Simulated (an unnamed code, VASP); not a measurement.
# Cross-check of Ta2Al (P4_2/mnm) between VASP and the unnamed code

Wanted: the spread between two codes on one cell, functional and k mesh. Of the first pair: The structure shown is the start of the unnamed-code relaxation below; VASP solves that cell, so the two are compared at the walk's first step.

Calculated with the unnamed code; plane waves, with VASP 6.6.1 beside it; PBEsol.

## 1. Set-up

Symmetry: P4_2/mnm, No. 136, tetragonal system. Conventional cell: a = 9.905 Å, b = 9.905 Å, c = 5.195 Å, α = 90.00°, β = 90.00°, γ = 90.00°. Nearest to Ta lie 3 Ta at 2.74 to 2.86 Å and 6 Al at 2.96 to 3.07 Å. Ta has 2 Ta at 2.66 to 2.74 Å and 4 Al at 2.78 to 2.83 Å nearest. Nearest to Ta lie 2 Ta at 2.58 to 2.62 Å and 5 Al at 2.86 to 2.89 Å. Al has 4 Al at 2.68 Å and 8 Ta at 2.86 to 2.96 Å nearest. Nearest to Al lie 2 Al at 2.68 to 2.75 Å and 10 Ta at 2.78 to 3.07 Å. Farther neighbours are not listed.

## 2. The unnamed code: relaxation, PBEsol

The unnamed code runs on its PAW soft_1 files.

The two programs are compared at the cell with which this relaxation starts, whose forces are those of its first step.

Contents of input.yaml:

```yaml
crystal:
  lattice:
    - [9.9045985, 0.0, 0.0]
    - [0.0, 9.9045985, 0.0]
    - [0.0, 0.0, 5.1954496]
  atoms:
    - { symbol: Ta, position: [0.10201661, 0.89798339, 0.5] }
    - { symbol: Ta, position: [0.89798339, 0.10201661, 0.5] }
    - { symbol: Ta, position: [0.39798339, 0.39798339, 0.0] }
    - { symbol: Ta, position: [0.60201661, 0.60201661, 0.0] }
    - { symbol: Ta, position: [0.37077103, 0.96421372, 0.5] }
    - { symbol: Ta, position: [0.62922897, 0.03578628, 0.5] }
    - { symbol: Ta, position: [0.12922897, 0.46421372, 0.0] }
    - { symbol: Ta, position: [0.87077103, 0.53578628, 0.0] }
    - { symbol: Ta, position: [0.96421372, 0.37077103, 0.5] }
    - { symbol: Ta, position: [0.03578628, 0.62922897, 0.5] }
    - { symbol: Ta, position: [0.46421372, 0.12922897, 0.0] }
    - { symbol: Ta, position: [0.53578628, 0.87077103, 0.0] }
    - { symbol: Ta, position: [0.3185508, 0.6814492, 0.24823262] }
    - { symbol: Ta, position: [0.6814492, 0.3185508, 0.24823262] }
    - { symbol: Ta, position: [0.1814492, 0.1814492, 0.74823262] }
    - { symbol: Ta, position: [0.8185508, 0.8185508, 0.74823262] }
    - { symbol: Ta, position: [0.6814492, 0.3185508, 0.75176738] }
    - { symbol: Ta, position: [0.3185508, 0.6814492, 0.75176738] }
    - { symbol: Ta, position: [0.8185508, 0.8185508, 0.25176738] }
    - { symbol: Ta, position: [0.1814492, 0.1814492, 0.25176738] }
    - { symbol: Al, position: [0.5, 0.5, 0.5] }
    - { symbol: Al, position: [0.0, 0.0, 0.0] }
    - { symbol: Al, position: [0.43361443, 0.23763676, 0.5] }
    - { symbol: Al, position: [0.56638557, 0.76236324, 0.5] }
    - { symbol: Al, position: [0.06638557, 0.73763676, 0.0] }
    - { symbol: Al, position: [0.93361443, 0.26236324, 0.0] }
    - { symbol: Al, position: [0.23763676, 0.43361443, 0.5] }
    - { symbol: Al, position: [0.76236324, 0.56638557, 0.5] }
    - { symbol: Al, position: [0.73763676, 0.06638557, 0.0] }
    - { symbol: Al, position: [0.26236324, 0.93361443, 0.0] }
basis:
  ecutwfc: 420
  xc_grid: 2
hamiltonian:
  xc: pbesol
  pseudopotentials: { kind: paw, paw: { folder: soft_1 }, xc_functional: pbe }
kpoints:
  mp_grid: { grid: [4, 4, 8] }
scf:
  occupations: { method: fermi_dirac, width: 0.05 }
  max_iter: 150
output:
  forces: true
  stress: true
relax:
  f_tol: 0.01
  max_steps: 60
  cell: {}
checkpoint:
  write: "../pbesol.run"
  compress: false
  write_wavefunctions: false
  write_every: 100000
```

Command:

```sh
$ dft run input.yaml --threads 4 --pin off --max-ram 6594MiB --backend cpu --events-out ev --progress --plain --runs-dir out
```

Numbers of over 12 decimals in the logs are rounded to 6 here.

The log of the run:

```text
Engine: dft, aarch64-unknown-linux-gnu
Pseudopotentials: kind: paw
Pseudopotential: Ta, paw, valence charge 13, recommended cutoff 420 eV (normal), soft_1/Ta.paw
Pseudopotential: Al, paw, valence charge 3, recommended cutoff 420 eV (normal), soft_1/Al.paw
Functional definition: PBEsol
  exchange = pbesol_x
  correlation = pbesol_c
Crystal: 30 atoms, lattice volume = 509.679 Å³
Basis set: ecut = 420 eV, 9925 PW (Γ), exchange–correlation on 144×144×72 points (8 copies of the dense FFT grid, shifted against one another)
Bands: 175, of which v1, the nominal top of the filled ones, is band 145 counted from 1 (144 counted from 0)
Symmetry: 16 space group operations
Space group: P42/mnm (ITA 136), of the structure as read, at distance tolerance 8.0e-5 Å
k-points: 30 of 128
Non-local potential: Ta, projectors of the file, l = 0: 3, l = 1: 2, l = 2: 2, l = 3: 1
Non-local potential: Al, projectors of the file, l = 0: 2, l = 1: 2, l = 2: 1
PAW form: soft (Blöchl's): semilocal exchange-correlation on the pseudo side does not see the compensation charge
PAW frozen core: Ta, regenerated for the run's functional, and the local potential with it (the file was generated under x = pbe(κ = 0.804, μ = 0.219515), c = pbe(β = 0.066725))
PAW frozen core: Al, regenerated for the run's functional, and the local potential with it (the file was generated under x = pbe(κ = 0.804, μ = 0.219515), c = pbe(β = 0.066725))
PAW one-centre angular grid: Ta, 590 points (default); XC on 64 Gauss nodes
PAW one-centre angular grid: Al, 110 points (default); XC on 64 Gauss nodes
Initial density: superposition of atomic densities (chi_scale 0.1, normalization cell, long waves kept (reshape's long-wave potential 0.00 eV rms))
Initial wavefunctions: pseudopotential atomic-orbital guess
Functional: x = pbesol(κ = 0.804, μ = 0.123457), c = pbesol(β = 0.046)
SCF iter   1: F=—  HF=-201405.998854 eV  |F-HF|=—  |Δ(HF+E_count)|=         —  Δρ=4.56e-2  dr2=1.73e1  ethr=3.10e-3  ⟨swp⟩=6.1  Hψ=21099  notcnv=0  defer=58
preconditioner: auto → Kerker (q_TF=auto, 2.484 Å⁻¹)  [metal: Δε(μ)=0.014 eV  Ē_g=4.727 eV  σ=0.050 eV  W_gap=0.07  n_scr=120 (ndim 8)  ℏωp=18.8 eV  f_vac=0.000  D(μ)=16.68/eV (n_scr^D=120)]
SCF iter   2: F=—  HF=-201402.534118 eV  |F-HF|=—  |Δ(HF+E_count)|=    3.46e0  Δρ=2.63e-2  dr2=4.36e0  ethr=3.10e-3  ⟨swp⟩=2.3  Hψ=7945  notcnv=0  defer=343
SCF iter   3: F=—  HF=-201401.064691 eV  |F-HF|=—  |Δ(HF+E_count)|=    1.47e0  Δρ=6.57e-3  dr2=5.43e-1  ethr=1.50e-3  ⟨swp⟩=2.6  Hψ=8379  notcnv=0  defer=343
SCF iter   4: F=—  HF=-201400.953727 eV  |F-HF|=—  |Δ(HF+E_count)|=   1.11e-1  Δρ=1.70e-3  dr2=3.49e-2  ethr=1.87e-4  ⟨swp⟩=2.1  Hψ=6913  notcnv=0  defer=343
SCF iter   5: F=—  HF=-201400.944859 eV  |F-HF|=—  |Δ(HF+E_count)|=   8.87e-3  Δρ=5.74e-4  dr2=4.72e-3  ethr=1.20e-5  ⟨swp⟩=2.3  Hψ=7475  notcnv=0  defer=317
SCF iter   6: F=—  HF=-201400.944062 eV  |F-HF|=—  |Δ(HF+E_count)|=   7.97e-4  Δρ=1.62e-4  dr2=2.97e-4  ethr=1.63e-6  ⟨swp⟩=2.0  Hψ=6548  notcnv=0  defer=317
SCF iter   7: F=—  HF=-201400.943995 eV  |F-HF|=—  |Δ(HF+E_count)|=   6.73e-5  Δρ=3.82e-5  dr2=1.76e-5  ethr=1.02e-7  ⟨swp⟩=2.0  Hψ=6767  notcnv=0  defer=317
SCF iter   8: F=—  HF=-201400.944726 eV  |F-HF|=—  |Δ(HF+E_count)|=   7.31e-4  Δρ=7.07e-6  dr2=4.46e-7  ethr=6.08e-9  ⟨swp⟩=2.0  Hψ=6961  notcnv=0  defer=317
SCF iter   9: F=-201400.944726 eV  HF=-201400.944726 eV  |F-HF|=1.50e-8  |Δ(HF+E_count)|=   1.06e-7  Δρ=1.38e-6  dr2=1.90e-8  ethr=3.45e-11  ⟨swp⟩=4.0  Hψ=15523  notcnv=0
SCF 1 converged in 9 iterations: F = -201400.944726 eV  dr2 = 1.90e-8
  greatest PAW one-centre occupation: 0.999 electrons in one spin orbital (limit 2), on the Ta atom at site 11 (counted from 0), in its partial waves of l = 0
relax step   1: F+E_penalty+E_count = -201400.94472607 eV  Δ(F+E_penalty+E_count) = +0.000e0 eV  max|allowed force component| = 7.846e-2 eV/Å  Δτ_max = 0.0000 Å  P = -3.073 GPa  Ω = 509.679 Å³  (9 SCF iters, dr2 threshold 1.00e-7 eV, accepted)
[...]
relax step   4: F+E_penalty+E_count = -201401.03214279 eV  Δ(F+E_penalty+E_count) = -4.908e-4 eV  max|allowed force component| = 5.185e-3 eV/Å  Δτ_max = 0.0009 Å  P = +0.006 GPa  Ω = 501.094 Å³  energy of the carried Pulay correction = +1.703e-3 eV  (4 SCF iters, dr2 threshold 1.39e-7 eV, accepted)
[...]
relax step   5: F+E_penalty+E_count = -201401.03047721 eV  Δ(F+E_penalty+E_count) = +1.666e-3 eV  max|allowed force component| = 5.192e-3 eV/Å  Δτ_max = 0.0000 Å  P = +0.003 GPa  Ω = 501.094 Å³  stress off target by 9.51e-3 GPa  SCF on the basis re-selected at this cell (its energy is not comparable with the rows above)  (5 SCF iters)
basis re-selected at this cell: Δ(F+E_penalty+E_count) = +1.666e-3 eV, ΔP = -0.002 GPa vs the last step (what re-selecting the basis moved, of the pressure what is left beyond the Pulay correction that the steps carried, after the strain that the cell walked since its last selection, with what the two solves' SCF thresholds leave and, on support functions, any second-order correction that the steps lacked; it is no m [...]
SCF converged after 5 iterations
Free energy (F): -201401.030477 eV
Harris-Foulkes:  -201401.030477 eV  (|F-HF|=2.91e-11)
Internal energy: -201400.891905 eV  (E = F + TS)
E sigma→0 (E₀):  -201400.961191 eV
Entropy (-TS):   -0.138572 eV (-4.619 meV/atom)
Fermi energy:    15.846967 eV
--- Per-component energies (eV) ---
  E_band       = -2523.698838
  E_kinetic    = 8116.561447
  E_local      = -14903.808671  (includes V_loc(G=0)·N_el)
  E_nonlocal   = -68.878084
  E_hartree    = 5724.353723
  E_xc         = -6762.641746
  E_vxc        = -4978.675883  (∫ρ·V_xc dr)
  E_paw        = -168197.286949  (= ΣΔE_a)
  E_vpaw       = -2137.606864  (= ΣTr[D̂ρ^β])
  E_aug_tail   = 0.001995  (compensation charges beyond the density's cutoff)
  E_ewald      = -25313.659267
  E_core_change = 4.465647  (= ΣΔE_core)
  E_smearing   = -0.138572  (= −TS)
  E_closure    = -0.000000  (closes the sum)
  Σ components = -201401.030477   (vs F -201401.030477, Δ=0.00e0)
--- Forces (eV/Å), atoms counted from 1 ---
  atom   1  Ta     0.00239294    -0.00239294     0.00000000
  atom   2  Ta    -0.00239294     0.00239294     0.00000000
  atom   3  Ta    -0.00239294    -0.00239294     0.00000000
  atom   4  Ta     0.00239294     0.00239294     0.00000000
  atom   5  Ta     0.00117368     0.00144886     0.00000000
  atom   6  Ta    -0.00117368    -0.00144886     0.00000000
  atom   7  Ta    -0.00117368     0.00144886     0.00000000
  atom   8  Ta     0.00117368    -0.00144886     0.00000000
  atom   9  Ta     0.00144886     0.00117368     0.00000000
  atom  10  Ta    -0.00144886    -0.00117368     0.00000000
  atom  11  Ta     0.00144886    -0.00117368     0.00000000
  atom  12  Ta    -0.00144886     0.00117368     0.00000000
  atom  13  Ta    -0.00079099     0.00079099    -0.00295599
  atom  14  Ta     0.00079099    -0.00079099    -0.00295599
  atom  15  Ta     0.00079099     0.00079099    -0.00295599
  atom  16  Ta    -0.00079099    -0.00079099    -0.00295599
  atom  17  Ta     0.00079099    -0.00079099     0.00295599
  atom  18  Ta    -0.00079099     0.00079099     0.00295599
  atom  19  Ta    -0.00079099    -0.00079099     0.00295599
  atom  20  Ta     0.00079099     0.00079099     0.00295599
  atom  21  Al     0.00000000    -0.00000000     0.00000000
  atom  22  Al     0.00000000     0.00000000     0.00000000
  atom  23  Al    -0.00245133     0.00519233     0.00000000
  atom  24  Al     0.00245133    -0.00519233     0.00000000
  atom  25  Al     0.00245133     0.00519233     0.00000000
  atom  26  Al    -0.00245133    -0.00519233     0.00000000
  atom  27  Al     0.00519233    -0.00245133     0.00000000
  atom  28  Al    -0.00519233     0.00245133     0.00000000
  atom  29  Al     0.00519233     0.00245133     0.00000000
  atom  30  Al    -0.00519233    -0.00245133     0.00000000
  max |Σ_I F_I| component: 7.81e-18 eV/Å
--- Stress (GPa, compression-positive) ---
        0.009511       0.000000       0.000000
        0.000000       0.009511       0.000000
        0.000000       0.000000      -0.008681
  P = ⅓ Tr σ = 0.0034 GPa (0.034 kbar)
--- Relaxed structure (4 steps of the walk, 3 accepted, 1 SCFs on fresh bases) ---
  F+E_penalty+E_count = -201401.03047721 eV   max|allowed force component| = 5.192e-3 eV/Å   (the final SCF, on the basis selected at the relaxed cell)
  cell:  # Å, volume = 501.0937 Å³
    - [9.851707, 0.0, 0.0]
    - [0.0, 9.851707, 0.0]
    - [0.0, 0.0, 5.162928]
  atoms:
    - { symbol: Ta, position: [0.102486, 0.897514, 0.5] }
    - { symbol: Ta, position: [0.897514, 0.102486, 0.5] }
    - { symbol: Ta, position: [0.397514, 0.397514, 0] }
    - { symbol: Ta, position: [0.602486, 0.602486, 0] }
    - { symbol: Ta, position: [0.370868, 0.964258, 0.5] }
    - { symbol: Ta, position: [0.629132, 0.035742, 0.5] }
    - { symbol: Ta, position: [0.129132, 0.464258, 0] }
    - { symbol: Ta, position: [0.870868, 0.535742, 0] }
    - { symbol: Ta, position: [0.964258, 0.370868, 0.5] }
    - { symbol: Ta, position: [0.035742, 0.629132, 0.5] }
    - { symbol: Ta, position: [0.464258, 0.129132, 0] }
    - { symbol: Ta, position: [0.535742, 0.870868, 0] }
    - { symbol: Ta, position: [0.318519, 0.681481, 0.248132] }
    - { symbol: Ta, position: [0.681481, 0.318519, 0.248132] }
    - { symbol: Ta, position: [0.181481, 0.181481, 0.748132] }
    - { symbol: Ta, position: [0.818519, 0.818519, 0.748132] }
    - { symbol: Ta, position: [0.681481, 0.318519, 0.751868] }
    - { symbol: Ta, position: [0.318519, 0.681481, 0.751868] }
    - { symbol: Ta, position: [0.818519, 0.818519, 0.251868] }
    - { symbol: Ta, position: [0.181481, 0.181481, 0.251868] }
    - { symbol: Al, position: [0.5, 0.5, 0.5] }
    - { symbol: Al, position: [0, 0, 0] }
    - { symbol: Al, position: [0.433565, 0.237309, 0.5] }
    - { symbol: Al, position: [0.566435, 0.762691, 0.5] }
    - { symbol: Al, position: [0.066435, 0.737309, 0] }
    - { symbol: Al, position: [0.933565, 0.262691, 0] }
    - { symbol: Al, position: [0.237309, 0.433565, 0.5] }
    - { symbol: Al, position: [0.762691, 0.566435, 0.5] }
    - { symbol: Al, position: [0.737309, 0.066435, 0] }
    - { symbol: Al, position: [0.262691, 0.933565, 0] }
```

Wall time 4.8 min (4 threads of Arm Neoverse V1, shared host); peak memory 3.3 GiB.

(Part 1 of 3 ends here.)

[Lines on the potential files, build, host, timing and source positions are cut from VASP's logs without a mark.]

[Logs are printed without paths, hosts, clocks, repeated set-up lines and the standing remarks that a program may print on its own settings, such as how far it seeks lower states.]

[Hosts, paths, dates, database ids (printed as entryN), source tags and the programs' standing remarks are cut or masked in the printed files.]

[VASP runs that did not converge can be left out without a line of their own.]
